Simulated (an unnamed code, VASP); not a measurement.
# TiSi15O32 (amorphous 94SiO2-6TiO2 (mol %)): VASP beside the unnamed code

One calculation is typed for both programs; each brings its own data sets. How far apart do they land? Of the first pair: The structure shown is the start of the unnamed-code relaxation below; VASP solves that cell, so the two are compared at the walk's first step.

Calculated with the unnamed code; plane waves, with VASP 6.6.1 beside it; PBE.

**1. The starting structure**

The cell holds 96 atoms: 30 Si, 2 Ti and 64 O. Its edges and angles: a = 11.280 Å, b = 11.280 Å, c = 11.280 Å, α = 90.0°, β = 90.0°, γ = 90.0°. As first built, before any earlier steps moved the atoms or strained the cell (in the runner's words): 96 atoms (30 Si, 2 Ti, 64 O) placed at random at 2.27 g/cm^3, melted at 5000 K for 10 ps at fixed volume with the Morse and Coulomb pair potential with partial charges (Pedone, Malavasi, Menziani, Cormack and Segre, J. Phys. Chem. B 110, 11780 (2006)). Quenched from 5000 K to 300 K at 50 K/ps and fixed volume, held 5 ps, then minimised at fixed cell.

**2. The unnamed code: relaxation, PBE**

The unnamed code runs on its default PAW (the set named soft_2) files.

The two programs are compared at the cell with which this relaxation starts, whose forces are those of its first step.

input.yaml

```yaml
crystal:
  lattice:
    - [11.2799, 0.0, 0.0]
    - [0.0, 11.2799, 0.0]
    - [0.0, 0.0, 11.2799]
  atoms:
    - { symbol: Si, position: [0.99408, 0.31659, 0.29246] }
    - { symbol: Si, position: [0.88384, 0.54525, 0.41073] }
    - { symbol: Si, position: [0.02473, 0.85807, 0.57964] }
    - { symbol: Si, position: [0.51504, 0.72597, 0.57044] }
    - { symbol: Si, position: [0.19972, 0.12635, 0.9824] }
    - { symbol: Si, position: [0.04968, 0.05592, 0.77366] }
    - { symbol: Si, position: [0.28767, 0.58547, 0.22527] }
    - { symbol: Si, position: [0.90846, 0.70668, 0.96337] }
    - { symbol: Si, position: [0.37531, 0.17802, 0.49208] }
    - { symbol: Si, position: [0.58931, 0.08985, 0.65432] }
    - { symbol: Si, position: [0.06054, 0.36998, 0.01719] }
    - { symbol: Si, position: [0.4593, 0.22679, 0.0401] }
    - { symbol: Si, position: [0.13518, 0.59153, 0.85806] }
    - { symbol: Si, position: [0.45153, 0.50569, 0.02175] }
    - { symbol: Si, position: [0.23169, 0.40436, 0.42339] }
    - { symbol: Si, position: [0.1898, 0.99373, 0.39078] }
    - { symbol: Si, position: [0.62276, 0.48647, 0.48934] }
    - { symbol: Si, position: [0.57536, 0.98999, 0.91471] }
    - { symbol: Si, position: [0.94773, 0.2473, 0.60535] }
    - { symbol: Si, position: [0.02208, 0.69974, 0.21912] }
    - { symbol: Si, position: [0.71771, 0.33702, 0.71787] }
    - { symbol: Si, position: [0.78906, 0.34887, 0.99204] }
    - { symbol: Si, position: [0.86135, 0.98159, 0.96494] }
    - { symbol: Si, position: [0.78172, 0.15446, 0.1965] }
    - { symbol: Si, position: [0.55706, 0.26948, 0.30724] }
    - { symbol: Si, position: [0.739, 0.88236, 0.52523] }
    - { symbol: Si, position: [0.05239, 0.98384, 0.16481] }
    - { symbol: Si, position: [0.40856, 0.8235, 0.32721] }
    - { symbol: Si, position: [0.67382, 0.8825, 0.24982] }
    - { symbol: Si, position: [0.08376, 0.57957, 0.59131] }
[... 60 atom lines left out ...]
    - { symbol: O, position: [0.44901, 0.79671, 0.46418] }
    - { symbol: O, position: [0.71819, 0.97617, 0.94658] }
    - { symbol: O, position: [0.67742, 0.00723, 0.57203] }
    - { symbol: O, position: [0.44852, 0.7383, 0.69578] }
    - { symbol: O, position: [0.85614, 0.31902, 0.67549] }
    - { symbol: O, position: [0.03934, 0.84337, 0.20287] }
kpoints:
  mp_grid: { grid: [1, 1, 1] }
hamiltonian:
  xc: pbe
scf:
  occupations: { method: fermi_dirac, width: 0.025 }
output:
  forces: true
relax:
  f_tol: 0.04
  max_steps: 250
  cell: {}
```

Launch:

```bash
dft run input.yaml --threads 4 --pin off --max-ram 8192MiB --backend cpu --events-out ev --progress --plain --runs-dir out
```

Numbers of over 12 decimals in the logs are rounded to 6 here.

Log:

```text
Engine: dft, aarch64-unknown-linux-gnu
Pseudopotentials: kind: paw
Pseudopotential: Si, paw, valence charge 4, recommended cutoff 420 eV (normal), Si.paw
Pseudopotential: Ti, paw, valence charge 12, recommended cutoff 420 eV (normal), Ti.paw
Pseudopotential: O, paw, valence charge 6, recommended cutoff 420 eV (normal), O.paw
Functional definition: PBE
  parameter kappa = 0.804
  parameter beta = 0.066725
  exchange = pbe_x(kappa = kappa, mu = beta*pi^2/3)
  correlation = pbe_c(beta = beta)
Crystal: 96 atoms, lattice volume = 1435.211 Å³
Basis set: ecut = 420 eV, 28113 PW (Γ), exchange–correlation on 160×160×160 points (8 copies of the dense FFT grid, shifted against one another)
Bands: 360, of which v1, the nominal top of the filled ones, is band 264 counted from 1 (263 counted from 0)
Symmetry: 1 space group operations
Space group: P1 (ITA 1), of the structure as read, at distance tolerance 1.1e-4 Å
k-points: 1
Non-local potential: Si, projectors of the file, l = 0: 2, l = 1: 2, l = 2: 2
Non-local potential: Ti, projectors of the file, l = 0: 3, l = 1: 2, l = 2: 3, l = 3: 1
Non-local potential: O, projectors of the file, l = 0: 2, l = 1: 2, l = 2: 1
PAW form: soft (Blöchl's): semilocal exchange-correlation on the pseudo side does not see the compensation charge
PAW one-centre angular grid: Si, 110 points (default); XC on 64 Gauss nodes
PAW one-centre angular grid: Ti, 590 points (default); XC on 64 Gauss nodes
PAW one-centre angular grid: O, 110 points (default); XC on 64 Gauss nodes
Initial density: superposition of atomic densities (neutral atoms: chi_scale 0, normalization atom), corrected by the library's trained network
Initial wavefunctions: pseudopotential atomic-orbital guess
Functional: x = pbe(κ = 0.804, μ = 0.219515), c = pbe(β = 0.066725)
SCF iter   1: F=—  HF=-60484.925838 eV  |F-HF|=—  |Δ(HF+E_count)|=         —  Δρ=2.42e-3  dr2=1.10e-1  ethr=1.77e-3  ⟨swp⟩=6.0  Hψ=1591  notcnv=0  defer=82
preconditioner: auto → Resta (q_TF=auto, 2.309 Å⁻¹)  ε∞=3.1  [insulator: Δε(μ)=2.774 eV  Ē_g=15.396 eV  σ=0.025 eV  W_gap=1.00  n_scr=304 (ndim 8)  ℏωp=22.2 eV  f_vac=0.226  D(μ)=0.00/eV (n_scr^D=0)  ε∞_Penn≈3.1]
SCF iter   2: F=—  HF=-60484.921321 eV  |F-HF|=—  |Δ(HF+E_count)|=   4.52e-3  Δρ=1.28e-3  dr2=2.92e-2  ethr=2.08e-5  ⟨swp⟩=2.0  Hψ=615  notcnv=0  defer=91
SCF iter   3: F=—  HF=-60484.921827 eV  |F-HF|=—  |Δ(HF+E_count)|=   5.06e-4  Δρ=8.17e-4  dr2=1.53e-2  ethr=5.54e-6  ⟨swp⟩=2.0  Hψ=537  notcnv=0  defer=91
SCF iter   4: F=—  HF=-60484.920379 eV  |F-HF|=—  |Δ(HF+E_count)|=   1.45e-3  Δρ=4.62e-4  dr2=4.48e-3  ethr=2.90e-6  ⟨swp⟩=2.0  Hψ=538  notcnv=0  defer=91
SCF iter   5: F=—  HF=-60484.919540 eV  |F-HF|=—  |Δ(HF+E_count)|=   8.38e-4  Δρ=1.53e-4  dr2=3.92e-4  ethr=8.48e-7  ⟨swp⟩=2.0  Hψ=538  notcnv=0  defer=91
SCF iter   6: F=—  HF=-60484.919534 eV  |F-HF|=—  |Δ(HF+E_count)|=   6.18e-6  Δρ=1.05e-4  dr2=1.57e-4  ethr=7.43e-8  ⟨swp⟩=2.0  Hψ=531  notcnv=0  defer=91
SCF iter   7: F=—  HF=-60484.919518 eV  |F-HF|=—  |Δ(HF+E_count)|=   1.64e-5  Δρ=4.13e-5  dr2=2.98e-5  ethr=2.97e-8  ⟨swp⟩=2.0  Hψ=531  notcnv=0  defer=91
SCF iter   8: F=—  HF=-60484.917070 eV  |F-HF|=—  |Δ(HF+E_count)|=   2.45e-3  Δρ=1.65e-5  dr2=4.32e-6  ethr=5.64e-9  ⟨swp⟩=2.0  Hψ=533  notcnv=0  defer=91
SCF iter   9: F=—  HF=-60484.917072 eV  |F-HF|=—  |Δ(HF+E_count)|=   1.31e-6  Δρ=7.91e-6  dr2=8.88e-7  ethr=8.17e-10  ⟨swp⟩=2.0  Hψ=471  notcnv=0  defer=91
SCF iter  10: F=—  HF=-60484.917072 eV  |F-HF|=—  |Δ(HF+E_count)|=   2.24e-7  Δρ=3.29e-6  dr2=1.72e-7  ethr=1.68e-10  ⟨swp⟩=2.0  Hψ=472  notcnv=0  defer=91
SCF iter  11: F=-60484.917072 eV  HF=-60484.917072 eV  |F-HF|=1.93e-9  |Δ(HF+E_count)|=   2.39e-8  Δρ=1.25e-6  dr2=2.24e-8  ethr=1.89e-11  ⟨swp⟩=4.0  Hψ=899  notcnv=0
SCF 1 converged in 11 iterations: F = -60484.917072 eV  dr2 = 2.24e-8
  greatest PAW one-centre occupation: 0.999 electrons in one spin orbital (limit 2), on the Ti atom at site 30 (counted from 0), in its partial waves of l = 0
relax step   1: F+E_penalty+E_count = -60484.91707178 eV  Δ(F+E_penalty+E_count) = +0.000e0 eV  max|allowed force component| = 5.416e0 eV/Å  Δτ_max = 0.0000 Å  P = -0.524 GPa  Ω = 1435.211 Å³  (11 SCF iters, dr2 threshold 1.00e-7 eV, accepted)
Crystal: 96 atoms, lattice volume = 1417.911 Å³
Basis set: ecut = 420 eV, 27735 PW (Γ), exchange–correlation on 160×160×160 points (8 copies of the dense FFT grid, shifted against one another)
Initial density: handed on by an earlier stage of this run
Initial wavefunctions: those handed on with the density
iter 1 solved again at ethr=6.95e-5 eV; its pass at ethr=3.10e-3 eV (dr2=3.67e-1 eV) is discarded
SCF iter   1: F=—  HF=-60487.000851 eV  |F-HF|=—  |Δ(HF+E_count)|=         —  Δρ=5.81e-3  dr2=3.65e-1  ethr=6.95e-5  ⟨swp⟩=8.0  Hψ=1811  notcnv=0  defer=1
[...]
atom  92  O      0.00267248    -0.00160447    -0.00043697
  atom  93  O      0.00215330     0.00241899    -0.00177008
  atom  94  O     -0.00406971     0.00234380    -0.01429569
  atom  95  O     -0.00295068     0.00240485     0.00156261
  atom  96  O     -0.00791186     0.00840207     0.01071334
  max |Σ_I F_I| component: 4.17e-5 eV/Å
--- Stress (GPa, compression-positive) ---
        0.023725       0.003579      -0.010089
        0.003579       0.011553       0.001930
       -0.010089       0.001930       0.020607
  P = ⅓ Tr σ = 0.0186 GPa (0.186 kbar)
--- Relaxed structure (14 steps of the walk, 13 accepted, 2 SCFs on fresh bases) ---
  F+E_penalty+E_count = -60489.84903972 eV   max|allowed force component| = 2.269e-2 eV/Å   (the final SCF, on the basis selected at the relaxed cell)
  cell:  # Å, volume = 1336.6997 Å³
    - [10.967809, -0.242584, -0.179880]
    - [-0.242584, 10.857235, -0.044150]
    - [-0.179880, -0.044150, 11.233931]
  atoms:
    - { symbol: Si, position: [0.993616, 0.326464, 0.282972] }
    - { symbol: Si, position: [0.884136, 0.541653, 0.409214] }
    - { symbol: Si, position: [0.027700, 0.865799, 0.576767] }
    - { symbol: Si, position: [0.513260, 0.726619, 0.573813] }
    - { symbol: Si, position: [0.204651, 0.116806, 0.989025] }
    - { symbol: Si, position: [0.068338, 0.071193, 0.770141] }
    - { symbol: Si, position: [0.287286, 0.579482, 0.219821] }
    - { symbol: Si, position: [0.901812, 0.696754, 0.951301] }
    - { symbol: Si, position: [0.373611, 0.183869, 0.485119] }
    - { symbol: Si, position: [0.589200, 0.092948, 0.653878] }
    - { symbol: Si, position: [0.060192, 0.362643, 0.020448] }
    - { symbol: Si, position: [0.466143, 0.227536, 0.041482] }
    - { symbol: Si, position: [0.126752, 0.580306, 0.852361] }
    - { symbol: Si, position: [0.444613, 0.502643, 0.012499] }
    - { symbol: Si, position: [0.229193, 0.408116, 0.423930] }
    - { symbol: Si, position: [0.186356, 0.990341, 0.379129] }
    - { symbol: Si, position: [0.625439, 0.488174, 0.501571] }
    - { symbol: Si, position: [0.575630, 0.991556, 0.907266] }
    - { symbol: Si, position: [0.935346, 0.248548, 0.624409] }
    - { symbol: Si, position: [0.017931, 0.692583, 0.211297] }
    - { symbol: Si, position: [0.724891, 0.345423, 0.733424] }
    - { symbol: Si, position: [0.785034, 0.351268, 1.003246] }
    - { symbol: Si, position: [0.872907, 0.978778, 0.948665] }
    - { symbol: Si, position: [0.777120, 0.159762, 0.206160] }
    - { symbol: Si, position: [0.558122, 0.269374, 0.311529] }
    - { symbol: Si, position: [0.736868, 0.886672, 0.534481] }
    - { symbol: Si, position: [0.056497, 0.977803, 0.151899] }
    - { symbol: Si, position: [0.410663, 0.824144, 0.330172] }
    - { symbol: Si, position: [0.675677, 0.884899, 0.258237] }
    - { symbol: Si, position: [0.092632, 0.581422, 0.587459] }
    - { symbol: Ti, position: [0.397394, 0.735204, 0.849803] }
    - { symbol: Ti, position: [0.711490, 0.617817, 0.093164] }
    - { symbol: O, position: [0.556216, 0.563247, 0.095296] }
    - { symbol: O, position: [0.892688, 0.418647, 0.330133] }
    - { symbol: O, position: [0.159869, -0.012140, 0.051066] }
    - { symbol: O, position: [0.924531, 0.354575, 0.960001] }
    - { symbol: O, position: [0.661762, 0.433747, 0.634065] }
    - { symbol: O, position: [0.298085, 0.461719, 0.307928] }
    - { symbol: O, position: [0.055089, 0.197091, 0.691508] }
    - { symbol: O, position: [0.113529, 0.056046, 0.267920] }
    - { symbol: O, position: [0.878892, 0.870627, 0.578900] }
    - { symbol: O, position: [0.921323, 0.841549, 0.927487] }
    - { symbol: O, position: [0.255889, 0.088419, 0.470668] }
    - { symbol: O, position: [0.959855, 0.527394, 0.535720] }
    - { symbol: O, position: [0.231823, 0.692808, 0.871375] }
    - { symbol: O, position: [0.149203, 0.630273, 0.212179] }
    - { symbol: O, position: [0.114651, 0.227942, 1.008600] }
    - { symbol: O, position: [0.453948, 0.358587, 0.968997] }
    - { symbol: O, position: [0.713311, 0.765144, 0.180748] }
    - { symbol: O, position: [0.449145, 0.587246, 0.892414] }
    - { symbol: O, position: [0.731114, 0.013808, 0.203120] }
    - { symbol: O, position: [0.653564, 0.779777, 0.600179] }
    - { symbol: O, position: [0.754782, 0.220704, 0.072505] }
    - { symbol: O, position: [0.930376, 0.019777, 0.081732] }
    - { symbol: O, position: [0.756089, 0.657573, 0.941642] }
    - { symbol: O, position: [0.673661, 0.206180, 0.708354] }
[...]
- { symbol: O, position: [0.082748, 0.729835, 0.596233] }
    - { symbol: O, position: [0.519454, 0.584835, 0.526417] }
    - { symbol: O, position: [0.446114, 0.807246, 0.471360] }
    - { symbol: O, position: [0.724363, 0.977686, 0.934270] }
    - { symbol: O, position: [0.674825, 0.017093, 0.565603] }
    - { symbol: O, position: [0.433671, 0.737454, 0.694312] }
    - { symbol: O, position: [0.872799, 0.345391, 0.710617] }
    - { symbol: O, position: [0.036862, 0.839882, 0.202759] }
```

The job ended after 4.3 min (4 threads of Arm Neoverse V1, shared host; peak memory 1.8 GiB).

**3. VASP: single point, PBE, start cell, pair 1**

The same cell, functional, mesh and smearing now go to VASP, with its own data sets.

Lines of VASP's logs that name or quote its potential files are left out.

INCAR

```
SYSTEM = TiSi15O32
PREC = Accurate
ENCUT = 520
EDIFF = 1E-06
NELM = 120
ISMEAR = -1
SIGMA = 0.025
LREAL = Auto
ALGO = Normal
GGA = PE
NBANDS = 336
LASPH = .TRUE.
LORBIT = 11
LWAVE = .FALSE.
LCHARG = .FALSE.
ISIF = 2
GGA_COMPAT = .FALSE.
EFERMI = MIDGAP
NCORE = 2
```

POSCAR

```
TiSi15O32
1.0
   11.2799000000      0.0000000000      0.0000000000
    0.0000000000     11.2799000000      0.0000000000
    0.0000000000      0.0000000000     11.2799000000
Si Ti O
30 2 64
Direct
    0.9940779617      0.3165896861      0.2924582665
    0.8838376227      0.5452530608      0.4107305916
    0.0247342618      0.8580661176      0.5796416635
    0.5150400270      0.7259727480      0.5704394543
    0.1997180826      0.1263486378      0.9824023263
    0.0496812915      0.0559224816      0.7736593410
    0.2876709900      0.5854661832      0.2252679545
    0.9084566353      0.7066817968      0.9633684696
    0.3753136109      0.1780157626      0.4920788305
    0.5893137351      0.0898500873      0.6543231766
    0.0605413169      0.3699766842      0.0171898687
    0.4593037172      0.2267927907      0.0400978732
    0.1351785034      0.5915300668      0.8580572523
    0.4515288256      0.5056871072      0.0217466467
    0.2316864511      0.4043564216      0.4233902783
    0.1897977819      0.9937322139      0.3907836062
    0.6227626131      0.4864670786      0.4893394445
    0.5753597106      0.9899910460      0.9147066907
    0.9477300331      0.2472982917      0.6053511113
    0.0220835291      0.6997402459      0.2191242830
    0.7177102634      0.3370242644      0.7178698393
    0.7890584136      0.3488683410      0.9920389365
    0.8613462885      0.9815867162      0.9649376324
    0.7817179230      0.1544605892      0.1964999690
    0.5570616761      0.2694793394      0.3072367663
    0.7389959131      0.8823571131      0.5252262875
    0.0523940815      0.9838385092      0.1648064256
    0.4085585865      0.8235002083      0.3272103476
    0.6738180303      0.8824989583      0.2498160445
    0.0837596078      0.5795707409      0.5913084336
[... 60 atom lines left out ...]
    0.4490110728      0.7967091907      0.4641796470
    0.7181889910      0.9761700015      0.9465775406
    0.6774173530      0.0072341067      0.5720263478
    0.4485234798      0.7383044176      0.6957774448
    0.8561423417      0.3190187856      0.6754935771
    0.0393443204      0.8433674057      0.2028741390
```

KPOINTS

```
Automatic mesh
0
Gamma
1 1 1
0 0 0
```

PAW data sets: Si, Ti_sv and O (PBE family, release 64).

Launch:

```bash
mpirun -np 8 vasp_gam
```

Log:

```text
[banner, memory and clock lines left out]
running    8 mpi-ranks, on    1 nodes
[...]
LDA part: xc-table for (Slater+PW92), standard interpolation
 POSCAR, INCAR and KPOINTS ok, starting setup
[...]
entering main loop
       N       E                     dE             d eps       ncg     rms          rms(c)
DAV:   1     0.538545985441E+04    0.53855E+04   -0.30627E+05   680   0.154E+03
DAV:   2    -0.290364806594E+03   -0.56758E+04   -0.54570E+04   824   0.392E+02
DAV:   3    -0.848499077702E+03   -0.55813E+03   -0.55348E+03   800   0.138E+02
DAV:   4    -0.869504480356E+03   -0.21005E+02   -0.20920E+02   904   0.279E+01
[...]
DAV:  18    -0.750576239390E+03   -0.16792E-05   -0.56906E-05   792   0.163E-02    0.202E-02
DAV:  19    -0.750576237583E+03    0.18065E-05   -0.67021E-06   736   0.587E-03    0.117E-02
DAV:  20    -0.750576237336E+03    0.24732E-06   -0.51662E-06   704   0.542E-03
   1 F= -.75057624E+03 E0= -.75057624E+03  d E =0.000000E+00
```

Parts of OUTCAR (step 3):

```text
  Total       -5.6911756    -20.1289510     14.2858529    -18.9926490      0.3466050     -7.1784398
  in kB       -6.3532628    -22.4706676     15.9478084    -21.2021732      0.3869275     -8.0135490
  external PRESSURE =      -4.2920407 kB  Pullay stress =       0.0000000 kB

 POSITION                                       TOTAL-FORCE (eV/Angst)
 -----------------------------------------------------------------------------------
     11.21310      3.57110      3.29890         0.662070      1.634882     -0.772654
      9.96960      6.15040      4.63300         1.668485     -0.195580     -0.191634
      0.27900      9.67890      6.53830        -0.603038      0.208735     -0.306496
      5.80960      8.18890      6.43450         1.620926      0.697182     -1.784816
      2.25280      1.42520     11.08140        -1.494854      0.467767      0.219227
      0.56040      0.63080      8.72680        -1.439138     -0.075491      0.685602
      3.24490      6.60400      2.54100        -0.771781      1.209483      0.935060
     10.24730      7.97130     10.86670         0.592061      0.160499      2.539394
[...]
10.46350      4.09630     10.86420         0.218305      0.016489     -1.227025
      7.44260      4.77910      6.96240        -0.243888      0.414020      0.500372
      3.33980      5.39020      3.60530         0.991814     -0.110145     -0.219788
      0.28910      1.85590      7.68410         1.794543     -0.880430      1.410165
      1.20790      0.46970      3.20270        -0.409710      1.229271      0.395235
[...]
-----------------------------------------------------------------------------------
    total drift:                               -0.003455     -0.034063      0.000024

  FREE ENERGIE OF THE ION-ELECTRON SYSTEM (eV)
  ---------------------------------------------------
  free  energy   TOTEN  =      -750.5762373359 eV

  energy  without entropy=     -750.5762373359  energy(sigma->0) =     -750.57623734

[... 3 further parts left out ...]
[key lines of the parts left out:]
E-fermi :   1.9917
```

This run has no spin polarisation, so a moment on Ti, if there is one, isn't seen.

**4. Comparison**

Known differences besides the potentials themselves: the cutoff is 420 eV in the unnamed code and 520 eV in VASP (PREC = Accurate, projectors in real space). Total energies have different zeros and are not compared.

Forces on 8 of the 96 atoms, those with the largest forces and the largest differences (eV/Å; atoms numbered as in POSCAR):

| atom | unnamed code x, y, z | VASP x, y, z |
| --- | --- | --- |
| Si1 | 0.659, 1.665, -0.778 | 0.662, 1.635, -0.773 |
| Si4 | 1.635, 0.709, -1.793 | 1.621, 0.697, -1.785 |
| Si8 | 0.553, 0.152, 2.551 | 0.592, 0.160, 2.539 |
| Ti32 | 1.321, 0.013, -0.103 | 1.357, 0.024, -0.042 |
| O39 | 1.787, -0.857, 1.386 | 1.795, -0.880, 1.410 |
| O55 | -1.615, -0.561, -1.103 | -1.638, -0.561, -1.169 |
| O67 | 0.223, -0.288, -5.416 | 0.227, -0.281, -5.529 |
| O95 | -1.058, 1.722, 1.853 | -1.087, 1.733, 1.871 |

The forces differ by 16 meV/Å r.m.s., which is 2.3 % of the r.m.s. force of 0.726 eV/Å (both taken over all components).

**5. The unnamed code: relaxation, PBE**

This run makes the geometry at which the two programs are then compared. The cell compared in this pair holds 1336.70 Å³, against 1435.21 Å³ for the pair before.

The structure compared here is the end of the unnamed-code relaxation.

This is the run of step 2 again, met here at its other cell.

(Part 1 of 2 ends here.)

[Lines on the potential files, build, host, timing and source positions are cut from VASP's logs without a mark.]

[Logs are printed without paths, hosts, clocks, repeated set-up lines and the standing remarks that a program may print on its own settings, such as how far it seeks lower states.]

[Hosts, paths, dates, database ids (printed as entryN), source tags and the programs' standing remarks are cut or masked in the printed files.]

[VASP runs that did not converge can be left out without a line of their own.]
